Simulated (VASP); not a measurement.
# RbCaH3 (Pm-3m) in VASP: single point with PBE

Aim: the single point of RbCaH3 with PBE.

Program: VASP 6.6.1. These are calculated values, not measurements. Logs are shortened: lines on timing, memory, paths and dates and some standing lists are left out, and cuts for length are marked.

### 1 Starting point

The structure is cubic, space group Pm-3m (No. 221). The conventional cell has a = 4.547 Å, b = 4.547 Å, c = 4.547 Å, α = 90.00°, β = 90.00°, γ = 90.00°. Around Rb (site symmetry m-3m) lie 12 H at 3.22 Å. Around Ca (site symmetry m-3m) lie 6 H at 2.27 Å. H (site symmetry 4/mmm) is surrounded by 2 Ca at 2.27 Å.

### 2 Single point, PBE

File INCAR:

```
SYSTEM = RbCaH3
PREC     = Accurate       ! precision mode
ENCUT    = 520            ! plane-wave cutoff, eV
EDIFF    = 1E-6           ! SCF threshold, eV
ISMEAR   = -1             ! smearing method
SIGMA    = 0.02           ! smearing width, eV
LREAL    = .FALSE.        ! projectors in reciprocal space
LASPH    = .TRUE.         ! aspherical terms in the spheres
NELM     = 60             ! most SCF steps
ALGO     = Normal         ! electronic algorithm
ISIF     = 2              ! what is computed and relaxed
LWAVE    = .FALSE.        ! write WAVECAR
LCHARG   = .FALSE.        ! write CHGCAR
GGA      = PE             ! functional
NBANDS   = 19             ! bands
```

File KPOINTS:

```
regular mesh
0
G
  5 5 5
  0 0 0
```

File POSCAR:

```
RbCaH3
1.0
    4.5470000000      0.0000000000      0.0000000000
    0.0000000000      4.5470000000      0.0000000000
    0.0000000000      0.0000000000      4.5470000000
Rb Ca H
1 1 3
Direct
    0.0000000000      0.0000000000      0.0000000000
    0.5000000000      0.5000000000      0.5000000000
    0.0000000000      0.5000000000      0.5000000000
    0.5000000000      0.0000000000      0.5000000000
    0.5000000000      0.5000000000      0.0000000000
```

Potentials or basis: VASP PAW PBE potentials, release 64 (Rb_sv, Ca_sv, H).

Launch:

```bash
cat potpaw_PBE.64/Rb_sv/POTCAR potpaw_PBE.64/Ca_sv/POTCAR potpaw_PBE.64/H/POTCAR > POTCAR
mpirun -np 1 vasp_std > vasp.out
```

OUTCAR:

```text
SYSTEM = RbCaH3
   PREC = Accurate
   ENCUT = 520
   EDIFF = 1E-6
   ISMEAR = -1
   LREAL = .FALSE.
   LASPH = .TRUE.
   NELM = 60
   ISIF = 2
   GGA = PE

 ion  position               nearest neighbor table
   1  0.000  0.000  0.000-   3 3.22   4 3.22   5 3.22   3 3.22   4 3.22   3 3.22   5 3.22   3 3.22
                             4 3.22   5 3.22   4 3.22   5 3.22   2 3.94   2 3.94   2 3.94   2 3.94
   2  0.500  0.500  0.500-   1 3.94   1 3.94   1 3.94   1 3.94   1 3.94   1 3.94   1 3.94   1 3.94

   3  0.000  0.500  0.500-   1 3.22   1 3.22   1 3.22   1 3.22
   4  0.500  0.000  0.500-   1 3.22   1 3.22   1 3.22   1 3.22
   5  0.500  0.500  0.000-   1 3.22   1 3.22   1 3.22   1 3.22

  LATTYP: Found a simple cubic cell.
 ALAT       =     4.5470000000

  Lattice vectors:

 A1 = (   4.5470000000,   0.0000000000,   0.0000000000)
 A2 = (   0.0000000000,   4.5470000000,   0.0000000000)
 A3 = (   0.0000000000,   0.0000000000,   4.5470000000)

Analysis of symmetry for initial positions (statically):
=====================================================================
 Subroutine PRICEL returns:
 Original cell was already a primitive cell.

 Routine SETGRP: Setting up the symmetry group for a
 simple cubic supercell.

 Subroutine GETGRP returns: Found 48 space group operations
 (whereof 48 operations were pure point group operations)
 out of a pool of 48 trial point group operations.

The static configuration has the point symmetry O_h .

Analysis of symmetry for dynamics (positions and initial velocities):
=====================================================================
 Subroutine PRICEL returns:
 Original cell was already a primitive cell.

 Routine SETGRP: Setting up the symmetry group for a
 simple cubic supercell.

 Subroutine GETGRP returns: Found 48 space group operations
 (whereof 48 operations were pure point group operations)
 out of a pool of 48 trial point group operations.

The dynamic configuration has the point symmetry O_h .

 Subroutine INISYM returns: Found 48 space group operations
 (whereof 48 operations are pure point group operations),
 and found     1 'primitive' translations

----------------------------------------------------------------------------------------

                                     Primitive cell

  volume of cell :      94.0102

  direct lattice vectors                    reciprocal lattice vectors
     4.547000000  0.000000000  0.000000000     0.219925225  0.000000000  0.000000000
     0.000000000  4.547000000  0.000000000     0.000000000  0.219925225  0.000000000
     0.000000000  0.000000000  4.547000000     0.000000000  0.000000000  0.219925225

  length of vectors
     4.547000000  4.547000000  4.547000000     0.219925225  0.219925225  0.219925225

  position of ions in fractional coordinates (direct lattice)
     0.000000000  0.000000000  0.000000000
     0.500000000  0.500000000  0.500000000
     0.000000000  0.500000000  0.500000000
     0.500000000  0.000000000  0.500000000
     0.500000000  0.500000000  0.000000000

  ion indices of the primitive-cell ions
   primitive index   ion index
                 1           1
                 2           2
                 3           3
                 4           4
                 5           5

----------------------------------------------------------------------------------------

 KPOINTS: regular mesh

Automatic generation of k-mesh.
 Grid dimensions read from file:
 generate k-points for:    5    5    5

 Generating k-lattice:

  Cartesian coordinates                     Fractional coordinates (reciprocal lattice)
     0.043985045  0.000000000  0.000000000     0.200000000  0.000000000  0.000000000
     0.000000000  0.043985045  0.000000000     0.000000000  0.200000000  0.000000000
     0.000000000  0.000000000  0.043985045     0.000000000  0.000000000  0.200000000

  Length of vectors
     0.043985045  0.043985045  0.043985045

  Shift w.r.t. Gamma in fractional coordinates (k-lattice)
     0.000000000  0.000000000  0.000000000

 Subroutine IBZKPT returns following result:
 ===========================================

 Found     10 irreducible k-points:

 Following reciprocal coordinates:
            Coordinates               Weight
  0.000000  0.000000  0.000000      1.000000
  0.200000  0.000000  0.000000      6.000000
  0.400000  0.000000  0.000000      6.000000
  0.200000  0.200000  0.000000     12.000000
  0.400000  0.200000  0.000000     24.000000
  0.400000  0.400000  0.000000     12.000000
  0.200000  0.200000  0.200000      8.000000
  0.400000  0.200000  0.200000     24.000000
  0.400000  0.400000  0.200000     24.000000
  0.400000  0.400000  0.400000      8.000000
   k-points           NKPTS =     10   k-points in BZ     NKDIM =     10   number of bands    NBANDS=     19
   number of dos      NEDOS =    301   number of ions     NIONS =      5
   total plane-waves  NPLWV =  46656
   dimension x,y,z NGX =    36 NGY =   36 NGZ =   36
   dimension x,y,z NGXF=    72 NGYF=   72 NGZF=   72
   ions per type =               1   1   3
   NGX,Y,Z   is equivalent  to a cutoff of  13.16, 13.16, 13.16 a.u.
   NGXF,Y,Z  is equivalent  to a cutoff of  26.32, 26.32, 26.32 a.u.
 SYSTEM =  RbCaH3
   PREC   = accura    normal or accurate (medium, high low for compatibility)
   ISTART =      0    job   : 0-new  1-cont  2-samecut
   ICHARG =      2    charge: 1-file 2-atom 10-const
   ISPIN  =      1    spin polarized calculation?
   LNONCOLLINEAR =      F non collinear calculations
   LSORBIT =      F    spin-orbit coupling
   LASPH  =      T    aspherical Exc in radial PAW
   ENCUT  =  520.0 eV  38.22 Ry    6.18 a.u.   8.45  8.45  8.45*2*pi/ulx,y,z
   NELM   =     60;   NELMIN=  2; NELMDL= -5     # of ELM steps
   EDIFF  = 0.1E-05   stopping-criterion for ELM
   LREAL  =      F    real-space projection
   EDIFFG = 0.1E-04   stopping-criterion for IOM
   NSW    =      0    number of steps for IOM
   IBRION =     -1    ionic relax: 0-MD 1-quasi-New 2-CG
   NFREE  =      0    steps in history (QN), initial steepest desc. (CG)
   ISIF   =      2    stress and relaxation
   ISYM   =      2    0-nonsym 1-usesym 2-fastsym
   POTIM  = 0.5000    time-step for ionic-motion
   TEBEG  =    0.0;   TEEND  =   0.0 temperature during run
   PSTRESS=    0.0 pullay stress
   NELECT =      22.0000    total number of electrons
   NUPDOWN=      -1.0000    fix difference up-down
   EMIN   =  10.00;   EMAX   =-10.00  energy-range for DOS
   EFERMI =   0.00;   METHOD = LEGACY
   ISMEAR =    -1;   SIGMA  =   0.02  broadening in eV -4-tet -1-fermi 0-gaus
   EFERMI_NEDOS =   21; number of points for ismear=-14 and -15
   IALGO  =     38    algorithm
   IMIX   =      4    mixing-type and parameters
     AMIX     =   0.40;   BMIX     =  1.00
     AMIX_MAG =   1.60;   BMIX_MAG =  1.00
  volume/ion in A,a.u.               =      18.80       126.88
  Fermi-wavevector in a.u.,A,eV,Ry     =   1.008844  1.906439 13.847556  1.017767
  Thomas-Fermi vector in A             =   2.141736
   LORBIT       =      0    0 simple, 1 ext, 2 COOP (PROOUT), +10 PAW based schemes
   GGA     = PE    functional components
   LHFCALC =     F    Hartree Fock is set to
   AEXX    =    0.0000 exact exchange contribution
   IVDW    =     0    specifies the selected vdW correction
   LEPSILON=     F    determine dielectric tensor
   LRPA    =     F    only Hartree local field effects (RPA)
 non-spin polarized calculation
  energy-cutoff  :      520.00
  volume of cell :       94.01
 maximum number of plane-waves:      2542
 NGX is ok and might be reduce to    36
   NGX = 17   NGY = 17   NGZ = 17

 number of electron      22.0000000 magnetization

 Free energy of the ion-electron system (eV)
  ---------------------------------------------------
  ext. energy  EPLUGINS =         0.00000000
  ---------------------------------------------------
  free energy    TOTEN  =       -14.93202688 eV

  energy without entropy =      -14.93202688  energy(sigma->0) =      -14.93202688

 E-fermi :  -0.8129     XC(G=0):  -7.7489

 val. band max:       -1.3193205056   @ k =   0.4000   0.4000   0.0000
 cond. band min:       2.2893133108   @ k =   0.4000   0.4000   0.0000
 fundamental gap:      3.6086338164
 Fermi energy:        -0.8128694874

 k-point     1 :       0.0000    0.0000    0.0000
  band No.  band energies     occupation
      1     -39.7866      2.00000
      2     -26.5578      2.00000
      3     -20.8013      2.00000
      4     -20.8013      2.00000
      5     -20.8013      2.00000
      6     -10.6158      2.00000
[... 11 lines left out ...]
     18       6.2690      0.00000
     19       6.2690      0.00000

 k-point     2 :       0.2000    0.0000    0.0000
  band No.  band energies     occupation
      1     -39.7863      2.00000
      2     -26.5559      2.00000
      3     -20.8114      2.00000
      4     -20.8008      2.00000
      5     -20.8008      2.00000
      6     -10.6834      2.00000
[... 11 lines left out ...]
     18       5.8667      0.00000
     19       6.8673      0.00000

 k-point     3 :       0.4000    0.0000    0.0000
  band No.  band energies     occupation
      1     -39.7858      2.00000
      2     -26.5527      2.00000
      3     -20.8277      2.00000
      4     -20.7999      2.00000
      5     -20.7999      2.00000
      6     -10.7883      2.00000
[... 11 lines left out ...]
     18       5.3681      0.00000
     19       5.8403      0.00000

 k-point     4 :       0.2000    0.2000    0.0000
  band No.  band energies     occupation
      1     -39.7860      2.00000
      2     -26.5539      2.00000
      3     -20.8113      2.00000
      4     -20.8108      2.00000
      5     -20.8003      2.00000
      6     -10.6833      2.00000
[... 11 lines left out ...]
     18       6.0857      0.00000
     19       6.8877      0.00000

 k-point     5 :       0.4000    0.2000    0.0000
  band No.  band energies     occupation
      1     -39.7855      2.00000
      2     -26.5506      2.00000
      3     -20.8276      2.00000
      4     -20.8104      2.00000
      5     -20.7994      2.00000
      6     -10.7731      2.00000
[... 11 lines left out ...]
     18       6.3916      0.00000
     19       6.5129      0.00000

 k-point     6 :       0.4000    0.4000    0.0000
  band No.  band energies     occupation
      1     -39.7850      2.00000
      2     -26.5472      2.00000
      3     -20.8275      2.00000
      4     -20.8273      2.00000
      5     -20.7987      2.00000
      6     -10.7509      2.00000
[... 11 lines left out ...]
     18       7.0846      0.00000
     19       7.1305      0.00000

 k-point     7 :       0.2000    0.2000    0.2000
  band No.  band energies     occupation
      1     -39.7857      2.00000
      2     -26.5518      2.00000
      3     -20.8107      2.00000
      4     -20.8107      2.00000
      5     -20.8104      2.00000
      6     -10.6796      2.00000
[... 11 lines left out ...]
     18       6.5825      0.00000
     19       6.5825      0.00000

 k-point     8 :       0.4000    0.2000    0.2000
  band No.  band energies     occupation
      1     -39.7852      2.00000
      2     -26.5486      2.00000
      3     -20.8273      2.00000
      4     -20.8100      2.00000
      5     -20.8098      2.00000
      6     -10.7602      2.00000
[... 11 lines left out ...]
     18       6.3617      0.00000
     19       6.7868      0.00000

 k-point     9 :       0.4000    0.4000    0.2000
  band No.  band energies     occupation
      1     -39.7847      2.00000
      2     -26.5453      2.00000
      3     -20.8268      2.00000
      4     -20.8267      2.00000
      5     -20.8090      2.00000
      6     -10.7414      2.00000
[... 11 lines left out ...]
     18       7.0822      0.00000
     19       7.3370      0.00000

 k-point    10 :       0.4000    0.4000    0.4000
  band No.  band energies     occupation
      1     -39.7842      2.00000
      2     -26.5421      2.00000
      3     -20.8258      2.00000
      4     -20.8257      2.00000
      5     -20.8257      2.00000
      6     -10.7267      2.00000
[... 11 lines left out ...]
     18       7.7831      0.00000
     19       8.0009      0.00000

------------------------ aborting loop because EDIFF is reached ----------------------------------------

  FORCE on cell =-STRESS in cart. coord.  units (eV):
  Direction    XX          YY          ZZ          XY          YZ          ZX
  --------------------------------------------------------------------------------------
  -------------------------------------------------------------------------------------
  Total       -0.0655728     -0.0655728     -0.0655728     -0.0000000      0.0000000     -0.0000000
  in kB       -1.1175305     -1.1175305     -1.1175305     -0.0000000      0.0000000     -0.0000000
  external PRESSURE =      -1.1175305 kB  Pullay stress =       0.0000000 kB

 VOLUME and BASIS-vectors are now :
 -----------------------------------------------------------------------------
  energy-cutoff  :      520.00
  volume of cell :       94.01
      direct lattice vectors                 reciprocal lattice vectors
     4.547000000  0.000000000  0.000000000     0.219925225  0.000000000  0.000000000
     0.000000000  4.547000000  0.000000000     0.000000000  0.219925225  0.000000000
     0.000000000  0.000000000  4.547000000     0.000000000  0.000000000  0.219925225

 POSITION                                       TOTAL-FORCE (eV/Angst)
 -----------------------------------------------------------------------------------
      0.00000      0.00000      0.00000         0.000000      0.000000      0.000000
      2.27350      2.27350      2.27350         0.000000      0.000000      0.000000
      0.00000      2.27350      2.27350         0.000000      0.000000      0.000000
      2.27350      0.00000      2.27350         0.000000      0.000000      0.000000
      2.27350      2.27350      0.00000         0.000000      0.000000      0.000000
 -----------------------------------------------------------------------------------
    total drift:                                0.000000      0.000000      0.000000

  FREE ENERGIE OF THE ION-ELECTRON SYSTEM (eV)
  ---------------------------------------------------
  free  energy   TOTEN  =       -14.9320268808 eV

  energy  without entropy=      -14.9320268808  energy(sigma->0) =      -14.93202688
```

It took 9 s on 1 thread of AMD EPYC 9R45 (Zen 5), shared host; peak memory 0.18 GiB.

What came out:

```yaml
Free_energy: -14.9320 eV
Pressure: -0.1 GPa
Band_gap_on_the_k_mesh: 3.61 eV, direct
```

Caveat: an odd mesh through Γ misses points on the zone boundary, where band edges often lie. PBE gaps usually lie below the measured ones, often by a third to a half.
